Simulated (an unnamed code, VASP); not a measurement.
**SrBrF in two plane-wave programs**

One calculation is typed for both programs; each brings its own data sets. How far apart do they land? Of the first pair: The cell is taken from a series of runs on this material, whose earlier steps may have relaxed, scaled, displaced or heated it; both programs get it as it stands.

Program: the unnamed code. Level of theory: plane waves, with VASP 6.6.1 beside it; BLYP with D3(BJ) and RPBE. Results are calculated unless marked as measured.

### Step 1. The structure

Symmetry: P4/nmm, No. 129, tetragonal system. Conventional cell: a = 4.224 Å, b = 4.224 Å, c = 7.382 Å, α = 90.00°, β = 90.00°, γ = 90.00°. Nearest to Sr lie 4 F at 2.51 Å and 6 Br at 3.23 to 3.96 Å. Nearest to Br lie 6 Sr at 3.23 to 3.96 Å. Nearest to F lie 4 Sr at 2.51 Å. Farther neighbours and most contacts between anions are not listed.

Coordinates:

```xyz
6
Lattice="4.2239 0.0000 0.0000 0.0000 4.2239 0.0000 0.0000 0.0000 7.3816" Properties=species:S:1:pos:R:3 pbc="T T T"
Sr    4.2239    2.1120    6.0167
Sr    2.1120    0.0000    1.3648
Br    2.1120    0.0000    4.7903
Br    4.2239    2.1120    2.5913
F     2.1120    2.1120    0.0000
F     4.2239    0.0000    0.0000
```

### Step 2. VASP: relaxation of cell and atoms, BLYP with D3(BJ)

The relaxed volume is the usual yardstick between codes: in a stiff, nearly cubic crystal its relative difference is about their pressure difference at one cell divided by the bulk modulus.

Lines of VASP's logs that name or quote its potential files are left out.

Contents of INCAR:

```
SYSTEM = SrBrF
PREC = Accurate
ENCUT = 600
EDIFF = 1E-07
NELM = 120
ISMEAR = 0
SIGMA = 0.02
LREAL = .FALSE.
ALGO = Normal
GGA = B5
ALDAX = 1
AGGAX = 1
AGGAC = 1
ALDAC = 0
IVDW = 12
VDW_S6 = 1
VDW_S8 = 2.6996
VDW_A1 = 0.4298
VDW_A2 = 4.2359
NBANDS = 30
LORBIT = 11
LWAVE = .FALSE.
LCHARG = .FALSE.
ISIF = 3
IBRION = 2
NSW = 80
EDIFFG = -0.005
LASPH = .TRUE.
GGA_COMPAT = .FALSE.
NELMIN = 4
EFERMI = MIDGAP
KPAR = 2
```

Contents of POSCAR:

```
SrBrF
1.0
    4.2239290000      0.0000000000      0.0000000000
    0.0000000000      4.2239290000      0.0000000000
    0.0000000000      0.0000000000      7.3815950000
Sr Br F
2 2 2
Direct
    1.0000000000      0.5000001184      0.8151016142
    0.5000000000      0.0000001184      0.1848983858
    0.5000000000      0.0000001184      0.6489535121
    1.0000000000      0.5000001184      0.3510464879
    0.5000000000      0.5000001184      0.0000000000
    1.0000000000      0.0000001184      0.0000000000
```

Contents of KPOINTS:

```
Automatic mesh
0
Gamma
6 6 4
0 0 0
```

The projector-augmented-wave data sets are Sr_sv, Br and F (PBE family, release 64).

The run is started by

```
$ mpirun -np 2 vasp_std
```

Numbers of over 12 decimals in the logs are rounded to 6 here.

The program printed:

```text
[banner, memory and clock lines left out]
running    2 mpi-ranks, on    1 nodes
 distrk:  each k-point on    1 cores,    2 groups
 distr:  one band on    1 cores,    1 groups

 POSCAR found type information on POSCAR SrBrF
 POSCAR found :  3 types and       6 ions
|                                                                             |
|               ----> ADVICE to this user running VASP <----                  |
|                                                                             |
|     You enforced a specific xc type in the INCAR file but a different       |
|     [... a line on the potential file left out ...]
|     I HOPE YOU KNOW WHAT YOU ARE DOING!                                     |
|                                                                             |

 LDA part: xc-table for (Slater(with rela. corr.)+VWN5), standard interpolation
 POSCAR, INCAR and KPOINTS ok, starting setup
 FFT: planning ... GRIDC
 FFT: planning ... GRID_SOFT
 FFT: planning ... GRID
 WAVECAR not read
 entering main loop
       N       E                     dE             d eps       ncg     rms          rms(c)
DAV:   1     0.354818906242E+03    0.35482E+03   -0.25482E+04  1800   0.163E+03
DAV:   2    -0.403918131810E+01   -0.35886E+03   -0.34713E+03  2388   0.339E+02
DAV:   3    -0.283862005591E+02   -0.24347E+02   -0.24271E+02  2510   0.851E+01
DAV:   4    -0.292932901725E+02   -0.90709E+00   -0.90577E+00  2760   0.128E+01
DAV:   5    -0.293084220442E+02   -0.15132E-01   -0.15130E-01  2310   0.154E+00    0.195E+01
DAV:   6    -0.271279737605E+02    0.21804E+01   -0.10058E+01  2112   0.159E+01    0.151E+01
DAV:   7    -0.270843167788E+02    0.43657E-01   -0.72894E-01  2492   0.453E+00    0.739E+00
DAV:   8    -0.270650726759E+02    0.19244E-01   -0.10515E-01  2166   0.226E+00    0.611E-01
DAV:   9    -0.270647948344E+02    0.27784E-03   -0.27220E-02  2418   0.907E-01    0.266E-01
DAV:  10    -0.270651199947E+02   -0.32516E-03   -0.48149E-03  2144   0.382E-01    0.924E-02
DAV:  11    -0.270652289377E+02   -0.10894E-03   -0.60875E-04  2460   0.130E-01    0.421E-02
DAV:  12    -0.270652375019E+02   -0.85643E-05   -0.14329E-04  2186   0.708E-02    0.165E-02
DAV:  13    -0.270652374099E+02    0.91998E-07   -0.13638E-05  2252   0.217E-02    0.759E-03
DAV:  14    -0.270652376801E+02   -0.27018E-06   -0.17987E-06  2490   0.668E-03    0.169E-03
DAV:  15    -0.270652376964E+02   -0.16340E-07   -0.73361E-08  1456   0.177E-03
   1 F= -.30185502E+02 E0= -.30185502E+02  d E =-.301855E+02
[...]
2 F= -.30189196E+02 E0= -.30189196E+02  d E =-.369392E-02
[...]
3 F= -.30194504E+02 E0= -.30194504E+02  d E =-.900134E-02
[...]
4 F= -.30194540E+02 E0= -.30194540E+02  d E =-.903736E-02
[...]
5 F= -.30195426E+02 E0= -.30195426E+02  d E =-.886732E-03
[...]
6 F= -.30195426E+02 E0= -.30195426E+02  d E =-.886670E-03
 curvature:  -1.07 expect dE=-0.465E-03 dE for cont linesearch -0.829E-08
 trial: gam= 0.39452 g(F)=  0.968E-04 g(S)=  0.337E-03 ort =-0.320E-05 (trialstep = 0.168E+01)
 search vector abs. value=  0.638E-03
 bond charge predicted
       N       E                     dE             d eps       ncg     rms          rms(c)
DAV:   1    -0.270438776617E+02   -0.88946E-02   -0.17631E-01  1800   0.238E+00    0.383E-01
DAV:   2    -0.270424533959E+02    0.14243E-02   -0.95431E-03  2170   0.579E-01    0.141E-01
DAV:   3    -0.270420931454E+02    0.36025E-03   -0.52792E-04  2232   0.134E-01    0.794E-02
DAV:   4    -0.270420117697E+02    0.81376E-04   -0.35607E-04  2448   0.955E-02    0.487E-02
DAV:   5    -0.270420144887E+02   -0.27190E-05   -0.43096E-05  2510   0.329E-02    0.167E-02
DAV:   6    -0.270420147966E+02   -0.30784E-06   -0.42414E-06  2636   0.109E-02    0.596E-03
DAV:   7    -0.270420148514E+02   -0.54876E-07   -0.16718E-06  2750   0.641E-03    0.209E-03
DAV:   8    -0.270420148772E+02   -0.25750E-07   -0.15367E-07  1428   0.238E-03
   7 F= -.30195848E+02 E0= -.30195848E+02  d E =-.421371E-03
 trial-energy change:   -0.000421  1 .order   -0.000404   -0.000729   -0.000079
 step:   1.8551(harm=  1.8862)  dis= 0.00560  next Energy=   -30.195852 (dE=-0.425E-03)
 reached required accuracy - stopping structural energy minimisation
```

OUTCAR, selected parts (step 2):

```text
ion  position               nearest neighbor table
   1  0.000  0.500  0.815-   5 2.51   6 2.51   6 2.51   5 2.51   3 3.23   3 3.23   3 3.23   3 3.23
                             4 3.43   4 3.96   2 4.05   2 4.05   2 4.05   2 4.05
   2  0.500  0.000  0.185-   5 2.51   6 2.51   5 2.51   6 2.51   4 3.23   4 3.23   4 3.23   4 3.23
                             3 3.43   3 3.96   1 4.05   1 4.05   1 4.05   1 4.05
   3  0.500  0.000  0.649-   1 3.23   1 3.23   1 3.23   1 3.23   2 3.43   2 3.96
   4  0.000  0.500  0.351-   2 3.23   2 3.23   2 3.23   2 3.23   1 3.43   1 3.96
   5  0.500  0.500  0.000-   1 2.51   2 2.51   2 2.51   1 2.51
   6  0.000  0.000  0.000-   1 2.51   2 2.51   1 2.51   2 2.51

  LATTYP: Found a simple tetragonal cell.
 ALAT       =     4.2239290000
 C/A-ratio  =     1.7475660694

 Subroutine GETGRP returns: Found 16 space group operations
 (whereof  8 operations were pure point group operations)

The static configuration has the point symmetry D_2d.
 The point group associated with its full space group is D_4h.

 Found     30 irreducible k-points:

   k-points           NKPTS =     30   k-points in BZ     NKDIM =     30   number of bands    NBANDS=     30

   dimension x,y,z NGX =    36 NGY =   36 NGZ =   60
   dimension x,y,z NGXF=    72 NGYF=   72 NGZF=  120

   ENCUT  =  600.0 eV  44.10 Ry    6.64 a.u.   8.44  8.44 14.74*2*pi/ulx,y,z

   NELECT =      48.0000    total number of electrons

 k-points in reciprocal lattice and weights: Automatic mesh
   0.00000000  0.00000000  0.00000000       0.007
   0.16666667  0.00000000  0.00000000       0.028
   0.33333333  0.00000000  0.00000000       0.028
   0.50000000  0.00000000  0.00000000       0.014
   0.16666667  0.16666667  0.00000000       0.028
   0.33333333  0.16666667  0.00000000       0.056
   0.50000000  0.16666667  0.00000000       0.028
   0.33333333  0.33333333  0.00000000       0.028
   0.50000000  0.33333333  0.00000000       0.028
[...]
0.50000000  0.33333333  0.50000000       0.028
   0.50000000  0.50000000  0.50000000       0.007

 Edisp (eV)   -3.16044

 average (electrostatic) potential at core
       1 -37.9415       2 -37.9415       3 -61.9759       4 -61.9759       5 -76.7485
       6 -76.7485

 E-fermi :   3.7204

 k-point     1 :       0.0000    0.0000    0.0000
  band No.  band energies     occupation
    ...
     20       0.0660      2.00000
     21       0.0660      2.00000
     22       0.9344      2.00000
     23       1.1050      2.00000
     24       1.1050      2.00000
     25       6.3358      0.00000
     26       6.4226      0.00000
     27       7.2466      0.00000
     28       7.9630      0.00000
     29       8.1021      0.00000
    ...

 k-point     2 :       0.1667    0.0000    0.0000
  band No.  band energies     occupation
    ...
     20      -0.1454      2.00000
     21       0.1026      2.00000
     22       0.7627      2.00000
     23       0.9717      2.00000
     24       0.9955      2.00000
     25       6.8292      0.00000
     26       7.0382      0.00000
     27       7.3968      0.00000
     28       8.0227      0.00000
     29       8.3256      0.00000
    ...

 k-point     3 :       0.3333    0.0000    0.0000
  band No.  band energies     occupation
    ...
     20      -0.4422      2.00000
     21       0.2261      2.00000
     22       0.5584      2.00000
     23       0.7357      2.00000
     24       0.9363      2.00000
     25       7.5348      0.00000
     26       7.5948      0.00000
     27       7.6424      0.00000
     28       7.9759      0.00000
     29       8.0751      0.00000
    ...

 Edisp (eV)   -3.15383

  Total       0.02500     0.02500    -0.01823     0.00000     0.00000     0.00000
  in kB       0.30696     0.30696    -0.22388     0.00000     0.00000     0.00000
  external pressure =        0.13 kB  Pullay stress =        0.00 kB

  energy-cutoff  :      600.00
  volume of cell :      130.47
      direct lattice vectors                 reciprocal lattice vectors
     4.216581415  0.000000000  0.000000000     0.237158945  0.000000000  0.000000000
     0.000000000  4.216581415  0.000000000     0.000000000  0.237158945  0.000000000
    -0.000000000  0.000000000  7.338132478    -0.000000000  0.000000000  0.136274454

 POSITION                                       TOTAL-FORCE (eV/Angst)
 -----------------------------------------------------------------------------------
     -0.00000      2.10829      5.95015        -0.000000     -0.000000      0.001857
      2.10829      0.00000      1.38799         0.000000     -0.000000     -0.001857
      2.10829      0.00000      4.72400        -0.000000     -0.000000      0.001529
     -0.00000      2.10829      2.61413         0.000000      0.000000     -0.001529
      2.10829      2.10829      0.00000         0.000000     -0.000000      0.000000
     -0.00000      0.00000      0.00000         0.000000      0.000000      0.000000
 -----------------------------------------------------------------------------------
    total drift:                                0.000000     -0.001047     -0.000000

  FREE ENERGIE OF THE ION-ELECTRON SYSTEM (eV)
  ---------------------------------------------------
  free  energy   TOTEN  =       -30.1958477582 eV

  energy  without entropy=      -30.1958477582  energy(sigma->0) =      -30.19584776

 reached required accuracy - stopping structural energy minimisation

 total charge
# of ion       s       p       d       tot
------------------------------------------
    1        1.996   5.796   0.168   7.960
    2        1.996   5.796   0.168   7.960
    3        1.629   3.336   0.006   4.970
    4        1.629   3.336   0.006   4.970
    5        1.720   4.378   0.000   6.098
    6        1.720   4.378   0.000   6.098
--------------------------------------------------
tot         10.689  27.021   0.347  38.057

[... 3 further parts left out ...]
```

[end of part 1 of 2]

[Lines on the potential files, build, host, timing and source positions are cut from VASP's logs without a mark.]

[Logs are printed without paths, hosts, clocks, repeated set-up lines and the standing remarks that a program may print on its own settings, such as how far it seeks lower states.]

[Hosts, paths, dates, database ids (printed as entryN), source tags and the programs' standing remarks are cut or masked in the printed files.]

[VASP runs that did not converge can be left out without a line of their own.]
